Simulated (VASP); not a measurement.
# Settings for PtS₂: projections on local functions

PtS₂, P-3m1 (no. 164), 3 atoms in the cell. PBE, projections on local functions; PAW potentials Pt, S (PBE set). VASP 6.6.1.

Wanted: filling of the local functions (per spin) within 0.005.

POSCAR:
```
PtS2
1.0
    3.5432000000      0.0000000000      0.0000000000
   -1.7716000000      3.0685012107      0.0000000000
    0.0000000000      0.0000000000      5.0388000000
Pt S
1 2
Direct
    0.0000000000      0.0000000000      0.0000000000
    0.6666666667      0.3333333333      0.7730000000
    0.3333333333      0.6666666667      0.2270000000
```

The series start from Cutoff ENCUT (eV): 500; k mesh: 6 × 6 × 4. Each series keeps the choices made before it, and each single choice may use up half of a tolerance. Times cover all steps of a run.

## Cutoff ENCUT (eV)

| Cutoff ENCUT (eV) | Filling of the local functions (per spin), largest deviation | Time (s) |
|---|---|---|
| 300 | 0.0258 | 12 |
| 400 | 0.0151 | 16 |
| 500 | 0.0091 | 19 |
| 700 (reference) | 0.0000 | 24 |

Chosen: 700; the next looser run is off by more than half of the tolerance, so convergence isn't shown beyond this value.

## k mesh

| k mesh | Filling of the local functions (per spin), largest deviation | Time (s) |
|---|---|---|
| 4 × 4 × 3 | 0.0018 | 18 |
| 6 × 6 × 4 | 0.0002 | 24 |
| 9 × 9 × 6 (reference) | 0.0000 | 56 |

Chosen: 4 × 4 × 3, the loosest value from which every tighter one stays within half of the tolerance.

## All choices together

| Input | Filling of the local functions (per spin), largest deviation | Time (s) |
|---|---|---|
| program defaults, k points 0.5 per Å apart (naive) | 0.0349 | 4.7 |
| chosen settings | 0.0018 | 18 |
| reference settings throughout | 0.0000 | 56 |

The chosen settings stay within the tolerance of the reference run, but the reference itself isn't shown to be converged in: Cutoff ENCUT (eV).

## The input

INCAR.step1:
```
SYSTEM = PtS2
PREC = Accurate
ENCUT = 700
EDIFF = 1E-6
ISMEAR = 0
SIGMA = 0.02
LASPH = .True.
LREAL = .False.
ALGO = Normal
NELM = 120
LWAVE = .True.
LCHARG = .False.
NBANDS = 22
KPAR = 4
GGA = PE
LMAXMIX = 4
```

INCAR.step2:
```
PREC = Accurate
ENCUT = 700
EDIFF = 1E-6
ISMEAR = 0
SIGMA = 0.02
LASPH = T
LREAL = F
ALGO = None
NELM = 1
LCHARG = F
NBANDS = 22
GGA = PE
LMAXMIX = 4
ISTART = 1
LWAVE = F
LOCPROJ = "1 : s : Pr
1 : p : Pr
1 : d : Pr
2 3 : s : Pr
2 3 : p : Pr"
```

INCAR.step3:
```
PREC = Accurate
ENCUT = 700
EDIFF = 1E-6
ISMEAR = 0
SIGMA = 0.02
LASPH = T
LREAL = F
ALGO = None
NELM = 1
LCHARG = F
NBANDS = 22
GGA = PE
LMAXMIX = 4
ISTART = 1
LWAVE = F
LOCPROJ = "1 : s : Hy 1 2.0
1 : p : Hy 1 2.0
1 : d : Hy 1 2.0
2 3 : s : Hy 1 2.0
2 3 : p : Hy 1 2.0"
```

KPOINTS:
```
Automatic mesh
0
Gamma
  4 4 3
  0 0 0
```

Commands (each step's output is kept before the next begins):
```
cat potpaw_PBE.64/Pt/POTCAR potpaw_PBE.64/S/POTCAR > POTCAR
cp INCAR.step1 INCAR
mpirun -np 4 vasp_std > vasp.out
cp INCAR.step2 INCAR
mpirun -np 1 vasp_std > vasp.out
cp INCAR.step3 INCAR
mpirun -np 1 vasp_std > vasp.out
```

Limits: VASP refuses the step with PAW projectors here (LPRJ_READER: function: 2 no projector for highest valence state with L=1 on species 1), and the others go on without it; the functions overlap and don't span all filled states, so the fillings needn't add up to the electrons.

The chosen input took VASP 6.6.1 18 s on 4 cores (Intel Xeon Platinum 8259CL @ 2.50GHz (Skylake/Cascade Lake)), a shared host.
